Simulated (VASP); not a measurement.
**A single sheet of MgBr2: what the settings do to the work function**

Wanted: the error that each setting leaves in the work function or ionisation potential of a single sheet of MgBr2.

Method: PBEsol; plane waves and PAW (Br, Mg), in the first sound run; inputs show where later runs differ, in VASP 6.6.1.

## 1. Set-up

The cell holds 3 atoms: 2 Br and 1 Mg. Its edges and angles: a = 3.810 Å, b = 3.810 Å, c = 18.130 Å, α = 90.0°, β = 90.0°, γ = 120.0°. It derives from MgBr2. 1 sheet cut from a layered arrangement of the crystal. Vacuum lies along c.

As a file:

```cif
data_structure
_symmetry_space_group_name_H-M 'P 1'
_symmetry_Int_Tables_number 1
_cell_length_a 3.8100
_cell_length_b 3.8100
_cell_length_c 18.1300
_cell_angle_alpha 90.000
_cell_angle_beta 90.000
_cell_angle_gamma 120.000
_cell_volume 227.92
loop_
_atom_site_label
_atom_site_type_symbol
_atom_site_fract_x
_atom_site_fract_y
_atom_site_fract_z
_atom_site_occupancy
Br1 Br 0.33333 0.66667 0.58632 1
Br2 Br 0.66667 0.33333 0.41368 1
Mg3 Mg 0.00000 0.00000 0.50000 1
```

## 2. The base run

The base run sets the number that all others are held against.

INCAR reads:

```
SYSTEM = MgBr2
PREC = Normal
ENCUT = 350
EDIFF = 1E-06
NELM = 120
ISMEAR = 0
SIGMA = 0.05
LREAL = .FALSE.
ALGO = Normal
GGA = PS
NBANDS = 14
LORBIT = 11
LWAVE = .FALSE.
LCHARG = .FALSE.
KPAR = 4
IDIPOL = 3
LDIPOL = .TRUE.
DIPOL = 0.5 0.5 0.5
LVHAR = .TRUE.
LVACPOTAV = .TRUE.
NEDOS = 1500
```

POSCAR reads:

```
MgBr2
1.0
    3.8100000000      0.0000000000      0.0000000000
   -1.9050000000      3.2995567880      0.0000000000
    0.0000000000      0.0000000000     18.1300000000
Br Mg
2 1
Direct
    0.3333333330      0.6666666670      0.5863210150
    0.6666666670      0.3333333330      0.4136789850
    0.0000000000      0.0000000000      0.5000000000
```

KPOINTS reads:

```
Automatic mesh
0
Gamma
9 9 1
0 0 0
```

Potentials, in the order of the species: Br and Mg (PBE family, release 64).

Launch:

```sh
$ mpirun -np 4 vasp_std
```

Output:

```text
[banner, memory and clock lines left out]
running    4 mpi-ranks, on    1 nodes
 distrk:  each k-point on    1 cores,    4 groups
 distr:  one band on    1 cores,    1 groups

 POSCAR found type information on POSCAR BrMg
 POSCAR found :  2 types and       3 ions
|                                                                             |
|               ----> ADVICE to this user running VASP <----                  |
|                                                                             |
|     You enforced a specific xc type in the INCAR file but a different       |
|     [... a line on the potential file left out ...]
|     I HOPE YOU KNOW WHAT YOU ARE DOING!                                     |
|                                                                             |

 LDA part: xc-table for (Slater+PW92), standard interpolation
 POSCAR, INCAR and KPOINTS ok, starting setup
 FFT: planning ... GRIDC
 FFT: planning ... GRID_SOFT
 FFT: planning ... GRID
 WAVECAR not read
 entering main loop
       N       E                     dE             d eps       ncg     rms          rms(c)
DAV:   1     0.106340115804E+03    0.10634E+03   -0.42132E+03   336   0.597E+02
DAV:   2     0.395881959366E+01   -0.10238E+03   -0.94441E+02   564   0.135E+02
DAV:   3    -0.985505622447E+01   -0.13814E+02   -0.13729E+02   426   0.602E+01
DAV:   4    -0.101432290075E+02   -0.28817E+00   -0.28782E+00   444   0.105E+01
DAV:   5    -0.101473875688E+02   -0.41586E-02   -0.41580E-02   450   0.122E+00    0.394E+00
DAV:   6    -0.995176992611E+01    0.19562E+00   -0.23781E-01   450   0.250E+00    0.241E+00
DAV:   7    -0.991918923803E+01    0.32581E-01   -0.15678E-01   474   0.201E+00    0.672E-01
DAV:   8    -0.991621212392E+01    0.29771E-02   -0.13234E-02   396   0.641E-01    0.505E-02
DAV:   9    -0.991618575634E+01    0.26368E-04   -0.56368E-04   420   0.163E-01    0.509E-02
DAV:  10    -0.991619100852E+01   -0.52522E-05   -0.26510E-05   480   0.305E-02    0.349E-02
DAV:  11    -0.991621459976E+01   -0.23591E-04   -0.84647E-06   414   0.186E-02    0.171E-02
DAV:  12    -0.991623094832E+01   -0.16349E-04   -0.44657E-06   432   0.136E-02    0.284E-03
DAV:  13    -0.991626980584E+01   -0.38858E-04   -0.66369E-06   414   0.105E-02    0.515E-03
DAV:  14    -0.991628794051E+01   -0.18135E-04   -0.27162E-06   438   0.725E-03    0.331E-03
DAV:  15    -0.991629802135E+01   -0.10081E-04   -0.44381E-07   344   0.349E-03    0.732E-04
DAV:  16    -0.991630114034E+01   -0.31190E-05   -0.71769E-08   366   0.143E-03    0.688E-04
DAV:  17    -0.991630919379E+01   -0.80535E-05   -0.16556E-07   318   0.166E-03    0.726E-04
DAV:  18    -0.991631010674E+01   -0.91295E-06   -0.26106E-08   354   0.694E-04
|                                                                             |
|           W    W    AA    RRRRR   N    N  II  N    N   GGGG   !!!           |
|           W    W   A  A   R    R  NN   N  II  NN   N  G    G  !!!           |
|           W    W  A    A  R    R  N N  N  II  N N  N  G       !!!           |
|           W WW W  AAAAAA  RRRRR   N  N N  II  N  N N  G  GGG   !            |
|           WW  WW  A    A  R   R   N   NN  II  N   NN  G    G                |
|           W    W  A    A  R    R  N    N  II  N    N   GGGG   !!!           |
|                                                                             |
|     Did not find any points to average over, which means that no vacuum     |
|     field-free region was found. Please increase the size of  your cell     |
|     in the dimension of the dipole correction to obtain accurate            |
|     workfunction values.                                                    |
|                                                                             |

   1 F= -.99163101E+01 E0= -.99163101E+01  d E =-.168249E-11
```

It took 12 s on 4 MPI ranks of AMD EPYC 7R43, shared host; peak memory 0.57 GiB; 44 s of CPU time.

Lines that name or quote the potential files are left out of all logs, and their timing lines are given in words.

Parts of OUTCAR (step 2):

```text
ion  position               nearest neighbor table
   1  0.333  0.667  0.586-   3 2.70   3 2.70   3 2.70
   2  0.667  0.333  0.414-   3 2.70   3 2.70   3 2.70
   3  0.000  0.000  0.500-   1 2.70   2 2.70   1 2.70   2 2.70   2 2.70   1 2.70

  LATTYP: Found a hexagonal cell.
 ALAT       =     3.8100000000
 C/A-ratio  =     4.7585301837

 Subroutine GETGRP returns: Found 12 space group operations
 (whereof 12 operations were pure point group operations)

The static configuration has the point symmetry D_3d.

 Found     12 irreducible k-points:

   k-points           NKPTS =     12   k-points in BZ     NKDIM =     12   number of bands    NBANDS=     14

   dimension x,y,z NGX =    18 NGY =   18 NGZ =   84
   dimension x,y,z NGXF=    36 NGYF=   36 NGZF=  168

   ENCUT  =  350.0 eV  25.72 Ry    5.07 a.u.   5.81  5.81 27.66*2*pi/ulx,y,z

   NELECT =      16.0000    total number of electrons

 k-points in reciprocal lattice and weights: Automatic mesh
   0.00000000  0.00000000  0.00000000       0.012
   0.11111111  0.00000000  0.00000000       0.074
   0.22222222  0.00000000  0.00000000       0.074
   0.33333333  0.00000000  0.00000000       0.074
   0.44444444  0.00000000  0.00000000       0.074
   0.11111111  0.11111111  0.00000000       0.074
   0.22222222  0.11111111  0.00000000       0.148
   0.33333333  0.11111111  0.00000000       0.148
   0.44444444  0.11111111  0.00000000       0.074
   0.22222222  0.22222222  0.00000000       0.074
   0.33333333  0.22222222  0.00000000       0.148
   0.33333333  0.33333333  0.00000000       0.025

 dipolmoment           0.000000      0.000000     -0.000000 electrons x Angstroem

 average (electrostatic) potential at core
       1 -68.5148       2 -68.5148       3 -44.5358

 E-fermi :  -4.4802

 k-point     1 :       0.0000    0.0000    0.0000
  band No.  band energies     occupation
    ...
      4      -5.3946      2.00000
      5      -4.9784      2.00000
      6      -4.9784      2.00000
      7      -4.7029      2.00000
      8      -4.7029      2.00000
      9      -0.0707      0.00000
     10       1.1893      0.00000
     11       2.3816      0.00000
     12       2.4449      0.00000
     13       3.4280      0.00000
    ...

 k-point     2 :       0.1111    0.0000    0.0000
  band No.  band energies     occupation
    ...
      4      -5.5785      2.00000
      5      -5.2264      2.00000
      6      -5.0952      2.00000
      7      -5.0896      2.00000
      8      -4.7490      2.00000
      9       0.3818      0.00000
     10       1.6859      0.00000
     11       2.5139      0.00000
     12       2.5632      0.00000
     13       3.3770      0.00000
    ...

 k-point     3 :       0.2222    0.0000    0.0000
  band No.  band energies     occupation
    ...
      4      -6.4068      2.00000
      5      -5.8147      2.00000
      6      -5.3468      2.00000
      7      -5.2589      2.00000
      8      -4.8863      2.00000
      9       1.1009      0.00000
     10       2.0116      0.00000
     11       2.7503      0.00000
     12       2.9896      0.00000
     13       3.4980      0.00000
    ...

  Total       -0.4345550     -0.4345550     -1.0889455      0.0000000     -0.0000000      0.0000000
  in kB       -3.0547587     -3.0547587     -7.6548794      0.0000000     -0.0000000      0.0000000
  external PRESSURE =      -4.5881323 kB  Pullay stress =       0.0000000 kB

  energy-cutoff  :      350.00
  volume of cell :      227.92
      direct lattice vectors                 reciprocal lattice vectors
     3.810000000  0.000000000  0.000000000     0.262467192  0.151535504  0.000000000
    -1.905000000  3.299556788  0.000000000     0.000000000  0.303071007  0.000000000
     0.000000000  0.000000000 18.130000000     0.000000000  0.000000000  0.055157198

 POSITION                                       TOTAL-FORCE (eV/Angst)
 -----------------------------------------------------------------------------------
     -0.00000      2.19970     10.63000         0.000000      0.000000     -0.342034
      1.90500      1.09985      7.50000        -0.000000     -0.000000      0.342034
      0.00000      0.00000      9.06500         0.000000      0.000000      0.000000
 -----------------------------------------------------------------------------------
    total drift:                               -0.000000      0.000000     -0.000000

  FREE ENERGIE OF THE ION-ELECTRON SYSTEM (eV)
  ---------------------------------------------------
  free  energy   TOTEN  =        -9.9163101067 eV

  energy  without entropy=       -9.9163101067  energy(sigma->0) =       -9.91631011

 vacuum level on the upper side and lower side of the slab         2.581         2.581

 total charge
# of ion       s       p       d       tot
------------------------------------------
    1        1.602   3.262   0.011   4.874
    2        1.602   3.262   0.011   4.874
    3        0.132   0.116   0.034   0.281
--------------------------------------------------
tot          3.335   6.639   0.055  10.030

[... 3 further parts left out ...]
```

The gap is read on the k-mesh alone, so it is an upper bound where the band edges lie off the mesh. The PAW data sets were made with PBE, which is usual practice but a small mismatch for other functionals.

This step gave:

| Property | Result |
| --- | --- |
| electronic cycles | 18 |
| electrons | 16 |
| free energy (TOTEN) | -9.916 eV |
| Fermi energy | -4.480 eV |
| metallic | no |
| dipole moment | 0, 0, 0 e·Å |
| vacuum levels | 2.581, 2.581 eV |
| ionisation potentials of the upper and lower face | 7.284, 7.284 eV |
| electron affinities of the upper and lower face | 2.652, 2.652 eV |
| highest filled level below the vacuum | 7.284 eV |
| gap on the k-mesh | 4.632 eV |
| least direct gap on the k-mesh | 4.632 eV |

Zero at the Fermi level. The planar average of the electrostatic potential by height:

| height (Å) | planar average of the electrostatic potential (eV) |
| --- | --- |
| 0 | 7.06 |
| 1 | 7.06 |
| 2 | 7.06 |
| 3 | 7.06 |
| 4 | 7.06 |
| 5 | 7.05 |
| 6 | 6.70 |
| 7 | -1.50 |
| 8 | -3.61 |
| 9 | -1.76 |
| 10 | -2.18 |
| 11 | -3.28 |
| 12 | 6.51 |
| 13 | 7.04 |
| 14 | 7.06 |
| 15 | 7.06 |
| 16 | 7.06 |
| 17 | 7.06 |
| 18 | 7.06 |

Density of states in the PAW spheres, an atom over height of the layer and energy from the Fermi level.

Ten even steps from '_' (0.00 states/eV) to '@' (2.47 states/eV), each cell a mean:
```
______
______
::__::
@@__@@
++__++
==__==
::__::
..__..
::__::
--__--
..__..
______
______
______
______
______
______
______
______
______
______
______
```
Columns: height of the layer (Å) from 7.5 to 10.6; rows upwards: energy from the Fermi level (eV) from -7.9 to 0.5.

Force by atom:

| atom | x (eV/Å) | y (eV/Å) | z (eV/Å) | size |
| --- | --- | --- | --- | --- |
| Br1 | 0.000 | 0.000 | -0.342 | 0.342 |
| Br2 | 0.000 | 0.000 | 0.342 | 0.342 |
| Mg3 | 0.000 | 0.000 | 0.000 | 0.000 |

The highest filled level lies 7.28 eV below the vacuum at the upper face.

The map of layer states is cut here 0.5 eV above the Fermi level, so it leaves out the states above that.

## 3. Another mesh, mesh points along a 3, k-mesh 3×3×1

The mesh decides how well the Fermi level or the band edge is found.

Changes to INCAR since step 2:

```diff
@@ -14,3 +14,3 @@
 LCHARG = .FALSE.
-KPAR = 4
+NCORE = 4
 IDIPOL = 3
@@ -20,2 +20 @@
 LVACPOTAV = .TRUE.
-NEDOS = 1500
```

POSCAR is that of step 2.

KPOINTS reads:

```
Automatic mesh
0
Gamma
3 3 1
0 0 0
```

Launch:

```sh
$ mpirun -np 4 vasp_std
```

Output:

```text
[banner, memory and clock lines left out]
running    4 mpi-ranks, on    1 nodes
 distrk:  each k-point on    4 cores,    1 groups
 distr:  one band on    4 cores,    1 groups

 POSCAR found type information on POSCAR BrMg
 POSCAR found :  2 types and       3 ions
 [... a notice as in an earlier step ...]

 LDA part: xc-table for (Slater+PW92), standard interpolation
 POSCAR, INCAR and KPOINTS ok, starting setup
 FFT: planning ... GRIDC
 FFT: planning ... GRID_SOFT
 FFT: planning ... GRID
 WAVECAR not read
 entering main loop
       N       E                     dE             d eps       ncg     rms          rms(c)
DAV:   1     0.116926306023E+03    0.11693E+03   -0.42532E+03    84   0.612E+02
DAV:   2     0.646779848675E+01   -0.11046E+03   -0.10266E+03   140   0.126E+02
DAV:   3    -0.967868738160E+01   -0.16146E+02   -0.16017E+02   114   0.654E+01
DAV:   4    -0.100565184043E+02   -0.37783E+00   -0.37768E+00   108   0.121E+01
DAV:   5    -0.100618541149E+02   -0.53357E-02   -0.53354E-02   108   0.141E+00    0.382E+00
DAV:   6    -0.985015882365E+01    0.21170E+00   -0.26939E-01   102   0.260E+00    0.235E+00
DAV:   7    -0.981504514323E+01    0.35114E-01   -0.17869E-01   114   0.210E+00    0.703E-01
DAV:   8    -0.981227300724E+01    0.27721E-02   -0.15339E-02   108   0.684E-01    0.530E-02
DAV:   9    -0.981221313570E+01    0.59872E-04   -0.73572E-04   108   0.179E-01    0.539E-02
DAV:  10    -0.981221971462E+01   -0.65789E-05   -0.29047E-05   120   0.321E-02    0.333E-02
DAV:  11    -0.981224594898E+01   -0.26234E-04   -0.13881E-05   108   0.239E-02    0.129E-02
DAV:  12    -0.981226052287E+01   -0.14574E-04   -0.49044E-06   108   0.141E-02    0.621E-03
DAV:  13    -0.981229749730E+01   -0.36974E-04   -0.56528E-06   108   0.931E-03    0.406E-03
DAV:  14    -0.981231883748E+01   -0.21340E-04   -0.34927E-06   102   0.905E-03    0.298E-03
DAV:  15    -0.981233017912E+01   -0.11342E-04   -0.11974E-06    94   0.523E-03    0.159E-03
DAV:  16    -0.981233135778E+01   -0.11787E-05   -0.51780E-08    84   0.132E-03    0.786E-04
DAV:  17    -0.981234034858E+01   -0.89908E-05   -0.18039E-07    84   0.193E-03    0.310E-04
DAV:  18    -0.981234228807E+01   -0.19395E-05   -0.47358E-08    84   0.813E-04    0.391E-04
DAV:  19    -0.981234334334E+01   -0.10553E-05   -0.25837E-08    84   0.737E-04    0.295E-04
DAV:  20    -0.981234351111E+01   -0.16777E-06   -0.52665E-09    84   0.353E-04
 [... a notice as in an earlier step ...]

   1 F= -.98123435E+01 E0= -.98123435E+01  d E =-.167965E-14
```

The job ended after 5 s (4 MPI ranks; peak memory 0.34 GiB).

OUTCAR, selected parts (step 3):

```text
The static configuration has the point symmetry D_3d.

 Found      3 irreducible k-points:

   k-points           NKPTS =      3   k-points in BZ     NKDIM =      3   number of bands    NBANDS=     14

   NELECT =      16.0000    total number of electrons

 E-fermi :  -4.4003

 k-point     1 :       0.0000    0.0000    0.0000
  band No.  band energies     occupation
    ...
      4      -5.3655      2.00000
      5      -4.9457      2.00000
      6      -4.9457      2.00000
      7      -4.6694      2.00000
      8      -4.6694      2.00000
      9      -0.0536      0.00000
     10       1.2072      0.00000
     11       2.3868      0.00000
     12       2.4428      0.00000
     13       3.4526      0.00000
    ...

 k-point     2 :       0.3333    0.0000    0.0000
  band No.  band energies     occupation
    ...
      4      -7.1142      2.00000
      5      -6.1448      2.00000
      6      -5.5601      2.00000
      7      -5.2718      2.00000
      8      -5.0167      2.00000
      9       1.0170      0.00000
     10       1.8707      0.00000
     11       2.6779      0.00000
     12       3.5450      0.00000
     13       3.8637      0.00000
    ...

  Total        0.0280057      0.0280057     -1.1570896     -0.0000000      0.0000000      0.0000000
  in kB        0.1968696      0.1968696     -8.1339068     -0.0000000      0.0000000      0.0000000
  external PRESSURE =      -2.5800559 kB  Pullay stress =       0.0000000 kB

 POSITION                                       TOTAL-FORCE (eV/Angst)
 -----------------------------------------------------------------------------------
     -0.00000      2.19970     10.63000        -0.000000      0.000000     -0.363626
      1.90500      1.09985      7.50000         0.000000     -0.000000      0.363626
      0.00000      0.00000      9.06500         0.000000      0.000000     -0.000000
 -----------------------------------------------------------------------------------
    total drift:                               -0.000000      0.000000     -0.000000

  FREE ENERGIE OF THE ION-ELECTRON SYSTEM (eV)
  ---------------------------------------------------
  free  energy   TOTEN  =        -9.8123435111 eV

  energy  without entropy=       -9.8123435111  energy(sigma->0) =       -9.81234351

 vacuum level on the upper side and lower side of the slab         2.579         2.579

 total charge
# of ion       s       p       d       tot
------------------------------------------
    1        1.600   3.273   0.010   4.882
    2        1.600   3.273   0.010   4.882
    3        0.130   0.116   0.034   0.280
--------------------------------------------------
tot          3.329   6.661   0.054  10.044

[... 7 parts as in an earlier step ...]

[... 3 further parts left out ...]
```

A gap read on the k-mesh alone can miss the band edges.

This step gave:

| Item | Value |
| --- | --- |
| electronic cycles | 20 |
| free energy (TOTEN) | -9.812 eV |
| Fermi energy | -4.400 eV |
| vacuum levels | 2.579, 2.579 eV |
| ionisation potentials of the upper and lower face | 7.248, 7.248 eV |
| electron affinities of the upper and lower face | 2.633, 2.633 eV |
| highest filled level below the vacuum | 7.248 eV |
| gap on the k-mesh | 4.616 eV |
| least direct gap on the k-mesh | 4.616 eV |

Force by atom:

| atom | x (eV/Å) | y (eV/Å) | z (eV/Å) | size |
| --- | --- | --- | --- | --- |
| Br1 | 0.000 | 0.000 | -0.364 | 0.364 |
| Br2 | 0.000 | 0.000 | 0.364 | 0.364 |
| Mg3 | 0.000 | 0.000 | 0.000 | 0.000 |

Against the base run its depth below the vacuum changes by -0.04 eV and the energy by +34.7 meV an atom.

[end of part 1 of 4]

[Lines on the potential files, build, host, timing and source positions are cut from VASP's logs without a mark.]

[Logs are printed without paths, hosts, clocks, repeated set-up lines and the standing remarks that a program may print on its own settings, such as how far it seeks lower states.]

[Hosts, paths, dates, database ids (printed as entryN), source tags and the programs' standing remarks are cut or masked in the printed files.]

[Runs that stopped without an error message from VASP are left out.]

[In band tables of VASP the shares of atoms and orbitals are scaled to a sum of 1 inside the atoms' spheres.]
